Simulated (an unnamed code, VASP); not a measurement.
# Cross-check of Al2O3 (Corundum) between VASP and the unnamed code, part 2 of 2

One calculation is typed for both programs; each brings its own data sets. How far apart do they land? The cell is taken from a series of runs on this material, whose earlier steps may have relaxed, scaled, displaced or heated it; both programs get it as it stands.

VASP 6.6.1 and the unnamed code.

So far: The structure; the unnamed code: dielectric response, PBEsol.

### Step 3. VASP: dielectric response, PBEsol

Level of this step: PBEsol; plane waves and PAW (Al, O) (VASP).

The same cell, functional and mesh now go to VASP, with its own data sets.

Lines of VASP's logs that name or quote its potential files are left out.

INCAR reads:

```
SYSTEM = Al2O3
PREC = Accurate
ENCUT = 520
EDIFF = 1E-08
NELM = 120
ISMEAR = 0
SIGMA = 0.01
LREAL = .FALSE.
ALGO = Normal
GGA = PS
NBANDS = 34
LORBIT = 11
LWAVE = .FALSE.
LCHARG = .FALSE.
ISIF = 2
LEPSILON = .TRUE.
LASPH = .TRUE.
GGA_COMPAT = .FALSE.
EFERMI = MIDGAP
KPAR = 2
```

POSCAR reads:

```
Al2O3
1.0
    2.3868930501      1.3780733450      4.3382164566
   -2.3868930501      1.3780733450      4.3382164566
    0.0000000000     -2.7561466900      4.3382164566
Al O
4 6
Direct
    0.3520788689      0.3520788689      0.3520788689
    0.1479211311      0.1479211311      0.1479211311
    0.6479211311      0.6479211311      0.6479211311
    0.8520788689      0.8520788689      0.8520788689
    0.5558604204      0.9441395796      0.2500000000
    0.2500000000      0.5558604204      0.9441395796
    0.9441395796      0.2500000000      0.5558604204
    0.4441395796      0.0558604204      0.7500000000
    0.7500000000      0.4441395796      0.0558604204
    0.0558604204      0.7500000000      0.4441395796
```

KPOINTS reads:

```
Automatic mesh
0
Gamma
6 6 6
0 0 0
```

Potentials, in the order of the species: Al and O (PBE family, release 64).

Command:

```console
mpirun -np 2 vasp_std
```

Numbers of over 12 decimals in the logs are rounded to 6 here.

Log:

```text
[banner, memory and clock lines left out]
running    2 mpi-ranks, on    1 nodes
 distrk:  each k-point on    1 cores,    2 groups
 distr:  one band on    1 cores,    1 groups

 POSCAR found type information on POSCAR AlO
 POSCAR found :  2 types and      10 ions
|                                                                             |
|               ----> ADVICE to this user running VASP <----                  |
|                                                                             |
|     You enforced a specific xc type in the INCAR file but a different       |
|     [... a line on the potential file left out ...]
|     I HOPE YOU KNOW WHAT YOU ARE DOING!                                     |
|                                                                             |

 LDA part: xc-table for (Slater+PW92), standard interpolation
 POSCAR, INCAR and KPOINTS ok, starting setup
 FFT: planning ... GRIDC
 FFT: planning ... GRID_SOFT
 FFT: planning ... GRID
 WAVECAR not read
 entering main loop
       N       E                     dE             d eps       ncg     rms          rms(c)
DAV:   1     0.222480326704E+03    0.22248E+03   -0.25340E+04  2176   0.134E+03
DAV:   2    -0.734162028987E+02   -0.29590E+03   -0.28710E+03  2752   0.289E+02
DAV:   3    -0.858089865573E+02   -0.12393E+02   -0.12351E+02  2814   0.612E+01
DAV:   4    -0.859053782584E+02   -0.96392E-01   -0.96335E-01  2680   0.622E+00
DAV:   5    -0.859065608102E+02   -0.11826E-02   -0.11823E-02  2774   0.682E-01    0.165E+01
DAV:   6    -0.787323507660E+02    0.71742E+01   -0.25932E+01  2640   0.270E+01    0.599E+00
DAV:   7    -0.786942559688E+02    0.38095E-01   -0.74338E-01  2622   0.429E+00    0.322E+00
DAV:   8    -0.786648715322E+02    0.29384E-01   -0.74977E-02  2702   0.215E+00    0.625E-01
DAV:   9    -0.786640660161E+02    0.80552E-03   -0.16927E-02  2782   0.681E-01    0.322E-01
DAV:  10    -0.786643459458E+02   -0.27993E-03   -0.48795E-04  2474   0.136E-01    0.668E-02
DAV:  11    -0.786643141063E+02    0.31839E-04   -0.25627E-04  2734   0.901E-02    0.249E-02
DAV:  12    -0.786643153747E+02   -0.12684E-05   -0.12099E-05  2662   0.214E-02    0.609E-03
DAV:  13    -0.786643145921E+02    0.78263E-06   -0.34480E-06  2676   0.103E-02    0.102E-03
DAV:  14    -0.786643144808E+02    0.11129E-06   -0.10102E-07  2510   0.199E-03    0.451E-04
DAV:  15    -0.786643145280E+02   -0.47207E-07   -0.42114E-09  1954   0.399E-04    0.328E-04
DAV:  16    -0.786643145532E+02   -0.25151E-07   -0.40042E-10  1386   0.125E-04    0.980E-05
DAV:  17    -0.786643145540E+02   -0.81764E-09   -0.72969E-10  1302   0.156E-04
   1 F= -.78664315E+02 E0= -.78664315E+02  d E =0.000000E+00
 Linear response reoptimize wavefunctions to high precision
DAV:   1    -0.786643145543E+02   -0.35834E-09   -0.49985E-11  1310   0.437E-05
DAV:   2    -0.786643145542E+02    0.10459E-09   -0.42630E-12  1286   0.148E-05
DAV:   3    -0.786643145543E+02   -0.62755E-10    0.71803E-13  1256   0.644E-06
 Linear response G [H, r] |phi>, progress :
  Direction:   1
       N       E                     dE             d eps       ncg     rms
RMM:   1    -0.196220169026E+03   -0.19622E+03    0.13747E+02  5042   0.926E+01
RMM:   2    -0.171531279469E+03    0.24689E+02   -0.10383E+01  3778   0.180E+01
RMM:   3    -0.171578589757E+03   -0.47310E-01   -0.12223E-01  3921   0.190E+00
RMM:   4    -0.171580421743E+03   -0.18320E-02   -0.23102E-03  4081   0.275E-01
RMM:   5    -0.171580452964E+03   -0.31221E-04    0.26651E-04  4129   0.475E-02
RMM:   6    -0.171580449691E+03    0.32731E-05    0.37522E-04  4181   0.144E-02
RMM:   7    -0.171580448106E+03    0.15846E-05    0.39575E-04  4200   0.988E-03
RMM:   8    -0.171580447384E+03    0.72220E-06    0.41096E-04  4185   0.929E-03
RMM:   9    -0.171580447481E+03   -0.96795E-07    0.40576E-04  3776   0.922E-03
RMM:  10    -0.171580449736E+03   -0.22546E-05    0.34224E-04  3568   0.925E-03
 Linear response G [H, r] |phi>, progress :
  Direction:   2
       N       E                     dE             d eps       ncg     rms
RMM:   1    -0.197640487727E+03   -0.19764E+03    0.13539E+02  5021   0.929E+01
RMM:   2    -0.173485444756E+03    0.24155E+02   -0.10335E+01  3782   0.180E+01
RMM:   3    -0.173534922484E+03   -0.49478E-01   -0.11934E-01  3929   0.188E+00
RMM:   4    -0.173536640127E+03   -0.17176E-02   -0.27440E-03  4084   0.273E-01
RMM:   5    -0.173536670322E+03   -0.30195E-04   -0.17443E-04  4142   0.464E-02
RMM:   6    -0.173536672642E+03   -0.23194E-05   -0.12626E-04  4211   0.139E-02
RMM:   7    -0.173536672886E+03   -0.24460E-06   -0.12534E-04  4233   0.942E-03
RMM:   8    -0.173536673004E+03   -0.11763E-06   -0.19125E-04  4226   0.884E-03
RMM:   9    -0.173536672998E+03    0.61918E-08   -0.11801E-04  3814   0.876E-03
RMM:  10    -0.173536672591E+03    0.40636E-06   -0.35541E-05  3621   0.879E-03
 Linear response G [H, r] |phi>, progress :
  Direction:   3
       N       E                     dE             d eps       ncg     rms
RMM:   1    -0.196130678370E+03   -0.19613E+03    0.13275E+02  4902   0.928E+01
RMM:   2    -0.172506719499E+03    0.23624E+02   -0.96776E+00  3793   0.173E+01
RMM:   3    -0.172550451726E+03   -0.43732E-01   -0.11114E-01  3876   0.181E+00
RMM:   4    -0.172552068197E+03   -0.16165E-02   -0.22145E-03  3999   0.253E-01
[...]
change of polarisation eV/A/(eV/A) component  1 :     1.104    -0.016    -0.024
 dielectric tensor                  component  1 :     3.333    -0.035    -0.052
 Linear response to external field (no local field effect), progress :
  Direction:   2
       N       E                     dE             d eps       ncg     rms          rms(c)
RMM:   1    -0.571330394739E+00   -0.57133E+00   -0.15541E+00  4060   0.287E+00
RMM:   2    -0.571473473351E+00   -0.14308E-03   -0.97149E-03  3666   0.429E-01
RMM:   3    -0.571605684735E+00   -0.13221E-03   -0.14257E-04  3870   0.500E-02
RMM:   4    -0.571608514848E+00   -0.28301E-05   -0.36125E-06  4026   0.740E-03
RMM:   5    -0.571608575763E+00   -0.60915E-07   -0.27721E-07  4001   0.151E-03
RMM:   6    -0.571608578042E+00   -0.22797E-08   -0.17954E-07  3699   0.590E-04
RMM:   7    -0.571608578042E+00   -0.24647E-13   -0.17589E-07  3124   0.473E-04
RMM:   8    -0.571608578008E+00    0.34446E-10   -0.17609E-07  2810   0.462E-04
RMM:   9    -0.571608578016E+00   -0.84668E-11   -0.17304E-07  2788   0.461E-04
RMM:  10    -0.571608578023E+00   -0.61353E-11   -0.13154E-07  2787   0.461E-04
 change of polarisation eV/A/(eV/A) component  2 :    -0.016     1.143    -0.070
 dielectric tensor                  component  2 :    -0.035     3.416    -0.148
 Linear response to external field (no local field effect), progress :
  Direction:   3
       N       E                     dE             d eps       ncg     rms          rms(c)
RMM:   1    -0.550703616035E+00   -0.55070E+00   -0.14788E+00  4061   0.281E+00
RMM:   2    -0.550675982092E+00    0.27634E-04   -0.88816E-03  3688   0.409E-01
RMM:   3    -0.550802623993E+00   -0.12664E-03   -0.13400E-04  3903   0.485E-02
RMM:   4    -0.550805325372E+00   -0.27014E-05   -0.35632E-06  4041   0.707E-03
RMM:   5    -0.550805389141E+00   -0.63769E-07   -0.25467E-07  3995   0.145E-03
RMM:   6    -0.550805391613E+00   -0.24719E-08   -0.16280E-07  3667   0.566E-04
RMM:   7    -0.550805391602E+00    0.10825E-10   -0.15850E-07  2955   0.454E-04
RMM:   8    -0.550805391607E+00   -0.46843E-11   -0.15866E-07  2744   0.444E-04
RMM:   9    -0.550805391608E+00   -0.61706E-12   -0.16449E-07  2721   0.444E-04
RMM:  10    -0.550805391560E+00    0.48224E-10   -0.16778E-07  2721   0.444E-04
 change of polarisation eV/A/(eV/A) component  3 :    -0.024    -0.070     1.102
 dielectric tensor                  component  3 :    -0.052    -0.148     3.328
 Linear response to external field, progress :
  Direction:   1
       N       E                     dE             d eps       ncg     rms          rms(c)
RMM:   1    -0.561314486583E+00   -0.56131E+00   -0.15197E+00  8650   0.285E+00
RMM:   2    -0.561634134690E+00   -0.31965E-03   -0.95686E-03  7848   0.428E-01    0.120E+00
RMM:   3    -0.552329196744E+00    0.93049E-02   -0.88947E-03  7933   0.478E-01    0.716E-01
RMM:   4    -0.576436220057E+00   -0.24107E-01   -0.11637E-02  8308   0.578E-01    0.909E-02
RMM:   5    -0.580700712837E+00   -0.42645E-02   -0.19973E-04  8488   0.761E-02    0.400E-02
RMM:   6    -0.581916269315E+00   -0.12156E-02   -0.65790E-05  8326   0.426E-02    0.653E-03
RMM:   7    -0.582173365177E+00   -0.25710E-03   -0.30925E-06  8807   0.981E-03    0.360E-03
RMM:   8    -0.582235948144E+00   -0.62583E-04   -0.51910E-07  8787   0.309E-03    0.405E-04
RMM:   9    -0.582230738833E+00    0.52093E-05   -0.24462E-07  8842   0.883E-04    0.158E-04
RMM:  10    -0.582232136083E+00   -0.13973E-05   -0.82730E-08  8468   0.580E-04    0.488E-05
RMM:  11    -0.582232024759E+00    0.11132E-06    0.78250E-07  7435   0.473E-04    0.969E-06
 change of polarisation eV/A/(eV/A) component  1 :     1.078    -0.017    -0.046
 dielectric tensor                  component  1 :     3.278    -0.037    -0.097
 Linear response to external field, progress :
  Direction:   2
       N       E                     dE             d eps       ncg     rms          rms(c)
RMM:   1    -0.561282958091E+00   -0.56128E+00   -0.15194E+00  8648   0.286E+00
RMM:   2    -0.561633739853E+00   -0.35078E-03   -0.95490E-03  7835   0.426E-01    0.120E+00
RMM:   3    -0.552331082521E+00    0.93027E-02   -0.89075E-03  7937   0.478E-01    0.716E-01
RMM:   4    -0.576434532598E+00   -0.24103E-01   -0.11584E-02  8277   0.577E-01    0.909E-02
RMM:   5    -0.580701331621E+00   -0.42668E-02   -0.20843E-04  8485   0.777E-02    0.400E-02
RMM:   6    -0.581914484643E+00   -0.12132E-02   -0.66477E-05  8301   0.424E-02    0.653E-03
RMM:   7    -0.582177576739E+00   -0.26309E-03   -0.30406E-06  8810   0.984E-03    0.358E-03
RMM:   8    -0.582236049429E+00   -0.58473E-04   -0.62977E-07  8800   0.308E-03    0.404E-04
RMM:   9    -0.582230795799E+00    0.52536E-05   -0.29998E-07  8844   0.897E-04    0.160E-04
RMM:  10    -0.582232219822E+00   -0.14240E-05   -0.18253E-07  8470   0.591E-04    0.480E-05
RMM:  11    -0.582232134329E+00    0.85493E-07    0.20766E-07  7454   0.482E-04    0.104E-05
RMM:  12    -0.582232073173E+00    0.61156E-07    0.45671E-07  6207   0.457E-04    0.197E-06
 change of polarisation eV/A/(eV/A) component  2 :    -0.017     1.078    -0.000
 dielectric tensor                  component  2 :    -0.037     3.278    -0.000
 Linear response to external field, progress :
  Direction:   3
       N       E                     dE             d eps       ncg     rms          rms(c)
RMM:   1    -0.550703616035E+00   -0.55070E+00   -0.14788E+00  4061   0.281E+00
RMM:   2    -0.550675951338E+00    0.27665E-04   -0.88818E-03  3687   0.409E-01    0.119E+00
RMM:   3    -0.542628947574E+00    0.80470E-02   -0.71104E-03  3716   0.441E-01    0.711E-01
RMM:   4    -0.569252379349E+00   -0.26623E-01   -0.12641E-02  3938   0.592E-01    0.698E-02
RMM:   5    -0.571639916819E+00   -0.23875E-02   -0.17695E-04  3889   0.757E-02    0.105E-02
RMM:   6    -0.571916612465E+00   -0.27670E-03   -0.32539E-06  4110   0.109E-02    0.463E-03
RMM:   7    -0.572051347352E+00   -0.13473E-03   -0.71571E-07  4045   0.457E-03    0.585E-04
RMM:   8    -0.572066534286E+00   -0.15187E-04   -0.17429E-07  4076   0.834E-04    0.234E-04
RMM:   9    -0.572065588503E+00    0.94578E-06   -0.16535E-07  4003   0.576E-04    0.320E-05
RMM:  10    -0.572065253502E+00    0.33500E-06   -0.18325E-07  3055   0.428E-04    0.150E-05
RMM:  11    -0.572065437340E+00   -0.18384E-06   -0.11842E-07  2736   0.420E-04    0.363E-06
 change of polarisation eV/A/(eV/A) component  3 :    -0.024    -0.070     1.060
 dielectric tensor                  component  3 :    -0.052    -0.148     3.240
 Born effective charges drift removed
```

From OUTCAR (step 3):

```text
ion  position               nearest neighbor table
   1  0.352  0.352  0.352-   9 1.86   8 1.86  10 1.86   7 1.97   6 1.97   5 1.97   2 2.66   3 2.80
                             3 2.80   3 2.80   2 3.23   2 3.23   2 3.23
   2  0.148  0.148  0.148-  10 1.86   8 1.86   9 1.86   7 1.97   6 1.97   5 1.97   1 2.66   4 2.80
                             4 2.80   4 2.80   1 3.23   1 3.23   1 3.23
   3  0.648  0.648  0.648-   6 1.86   5 1.86   7 1.86   9 1.97  10 1.97   8 1.97   4 2.66   1 2.80
                             1 2.80   1 2.80   4 3.23   4 3.23   4 3.23
   4  0.852  0.852  0.852-   7 1.86   5 1.86   6 1.86   9 1.97  10 1.97   8 1.97   3 2.66   2 2.80
                             2 2.80   2 2.80   3 3.23   3 3.23   3 3.23
   5  0.556  0.944  0.250-   3 1.86   4 1.86   1 1.97   2 1.97
   6  0.250  0.556  0.944-   3 1.86   4 1.86   1 1.97   2 1.97
   7  0.944  0.250  0.556-   4 1.86   3 1.86   1 1.97   2 1.97
   8  0.444  0.056  0.750-   1 1.86   2 1.86   3 1.97   4 1.97
   9  0.750  0.444  0.056-   1 1.86   2 1.86   3 1.97   4 1.97
  10  0.056  0.750  0.444-   2 1.86   1 1.86   3 1.97   4 1.97

  LATTYP: Found a trigonal (rhomboedric) cell.
 ALAT       =     5.1396951856
 COS(alpha) =     0.5686585554

 Subroutine GETGRP returns: Found 12 space group operations
 (whereof  6 operations were pure point group operations)

The static configuration has the point symmetry S_6 .
 The point group associated with its full space group is D_3d.

 Found     32 irreducible k-points:

   k-points           NKPTS =     32   k-points in BZ     NKDIM =     32   number of bands    NBANDS=     34

   dimension x,y,z NGX =    40 NGY =   40 NGZ =   40
   dimension x,y,z NGXF=    80 NGYF=   80 NGZF=   80

   ENCUT  =  520.0 eV  38.22 Ry    6.18 a.u.   9.56  9.56  9.56*2*pi/ulx,y,z

   NELECT =      48.0000    total number of electrons

 k-points in reciprocal lattice and weights: Automatic mesh
   0.00000000  0.00000000  0.00000000       0.005
   0.16666667  0.00000000  0.00000000       0.028
   0.33333333 -0.00000000 -0.00000000       0.028
   0.50000000 -0.00000000  0.00000000       0.014
   0.16666667  0.16666667  0.00000000       0.028
   0.33333333  0.16666667 -0.00000000       0.056
   0.50000000  0.16666667  0.00000000       0.056
  -0.33333333  0.16666667  0.00000000       0.056
  -0.16666667  0.16666667  0.00000000       0.028
[...]
-0.33333333  0.50000000  0.33333333       0.028
   0.50000000  0.50000000  0.50000000       0.005

 average (electrostatic) potential at core
       1 -71.2193       2 -71.2193       3 -71.2193       4 -71.2193       5 -67.0967
       6 -67.0967       7 -67.0967       8 -67.0967       9 -67.0967      10 -67.0967

  Total        0.0544337      0.0544337      0.0041470      0.0000000     -0.0000000      0.0000000
  in kB        1.0186171      1.0186171      0.0776027      0.0000000     -0.0000000      0.0000000
  external PRESSURE =       0.7049456 kB  Pullay stress =       0.0000000 kB

  energy-cutoff  :      520.00
  volume of cell :       85.62
      direct lattice vectors                 reciprocal lattice vectors
     2.386893050  1.378073345  4.338216457     0.209477337  0.120941797  0.076836492
    -2.386893050  1.378073345  4.338216457    -0.209477337  0.120941797  0.076836492
     0.000000000 -2.756146690  4.338216457     0.000000000 -0.241883594  0.076836492

 POSITION                                       TOTAL-FORCE (eV/Angst)
 -----------------------------------------------------------------------------------
      0.00000      0.00000      4.58218        -0.000000      0.000000     -0.002137
      0.00000      0.00000      1.92514        -0.000000      0.000000      0.002137
      0.00000      0.00000      8.43247        -0.000000      0.000000      0.002137
      0.00000      0.00000     11.08951        -0.000000      0.000000     -0.002137
     -0.92678      1.37807      7.59188        -0.004650      0.000000      0.000000
     -0.73006     -1.49165      7.59188         0.002325     -0.004027      0.000000
      1.65684      0.11358      7.59188         0.002325      0.004027      0.000000
      0.92678     -1.37807      5.42277         0.004650      0.000000      0.000000
      0.73006      1.49165      5.42277        -0.002325      0.004027      0.000000
     -1.65684     -0.11358      5.42277        -0.002325     -0.004027      0.000000
 -----------------------------------------------------------------------------------
    total drift:                               -0.000000      0.000000      0.000000

 MACROSCOPIC STATIC DIELECTRIC TENSOR (including local field effects in DFT)
 ------------------------------------------------------
           3.278287     0.000000     0.000000
           0.000000     3.278287     0.000000
           0.000000     0.000000     3.240066
 ------------------------------------------------------

 PIEZOELECTRIC TENSOR (including local field effects)  for field in x, y, z        (C/m^2)
          XX          YY          ZZ          XY          YZ          ZX
  --------------------------------------------------------------------------------
  x     0.00000     0.00000     0.00000     0.00000     0.00000     0.00000
  y     0.00000     0.00000     0.00000     0.00000     0.00000     0.00000
  z     0.00000     0.00000     0.00000     0.00000     0.00000     0.00000

 BORN EFFECTIVE CHARGES (including local field effects) (in |e|, cummulative output)
 ---------------------------------------------------------------------------------
 ion    1
    1     2.95933    -0.02975     0.00000
    2     0.02975     2.95933    -0.00000
    3    -0.00000     0.00000     2.92953
 ion    2
    1     2.95933     0.02975     0.00000
    2    -0.02975     2.95933    -0.00000
    3     0.00000     0.00000     2.92953
 ion    3
    1     2.95933    -0.02975     0.00000
    2     0.02975     2.95933    -0.00000
    3    -0.00000     0.00000     2.92953
 ion    4
    1     2.95933     0.02975     0.00000
    2    -0.02975     2.95933    -0.00000
    3     0.00000     0.00000     2.92953
 ion    5
    1    -2.07275     0.00000     0.00000
    2     0.00000    -1.87302     0.25808
    3     0.00000     0.35169    -1.95302
 ion    6
    1    -1.92295     0.08649    -0.22350
    2     0.08649    -2.02282    -0.12904
    3    -0.30457    -0.17584    -1.95302
 ion    7
    1    -1.92295    -0.08649     0.22350
    2    -0.08649    -2.02282    -0.12904
    3     0.30457    -0.17584    -1.95302
 ion    8
    1    -2.07275     0.00000     0.00000
    2     0.00000    -1.87302     0.25808
    3     0.00000     0.35169    -1.95302
 ion    9
    1    -1.92295     0.08649    -0.22350
    2     0.08649    -2.02282    -0.12904
    3    -0.30457    -0.17584    -1.95302
 ion   10
    1    -1.92295    -0.08649     0.22350
    2    -0.08649    -2.02282    -0.12904
    3     0.30457    -0.17584    -1.95302
```

### Step 4. Comparison

Known differences besides the potentials themselves: fixed occupations in the unnamed code, narrow Gaussian smearing in VASP; the cutoff is 420 eV in the unnamed code and 520 eV in VASP; the unnamed code makes its cores anew for this functional, VASP keeps those of its PBE data sets. Total energies have different zeros and are not compared.

Compared:

| quantity | unnamed code | VASP | difference |
| --- | --- | --- | --- |
| ε∞ xx | 3.30 | 3.28 | +0.53 % |
| ε∞ yy | 3.30 | 3.28 | +0.53 % |
| ε∞ zz | 3.26 | 3.24 | +0.53 % |
| Born charge of Al1 (mean of the diagonal) (e) | 2.97 | 2.95 | +0.02 |
| Born charge of O5 (mean of the diagonal) (e) | -1.98 | -1.97 | -0.01 |

### Step 5. Summary of results

- difference in ε∞ xx (dielectric response, PBEsol): 0.53 %

**Reading.** The difference in ε∞ xx is 0.53 % (dielectric response, PBEsol), within the 5 % picked in this series as the mark of a large difference. Such differences can come from data sets, numerical settings and the points named under the comparisons, not from the functional's error against experiment.

[Lines on the potential files, build, host, timing and source positions are cut from VASP's logs without a mark.]

[Logs are printed without paths, hosts, clocks, repeated set-up lines and the standing remarks that a program may print on its own settings, such as how far it seeks lower states.]

[Hosts, paths, dates, database ids (printed as entryN), source tags and the programs' standing remarks are cut or masked in the printed files.]

[VASP runs that did not converge can be left out without a line of their own.]
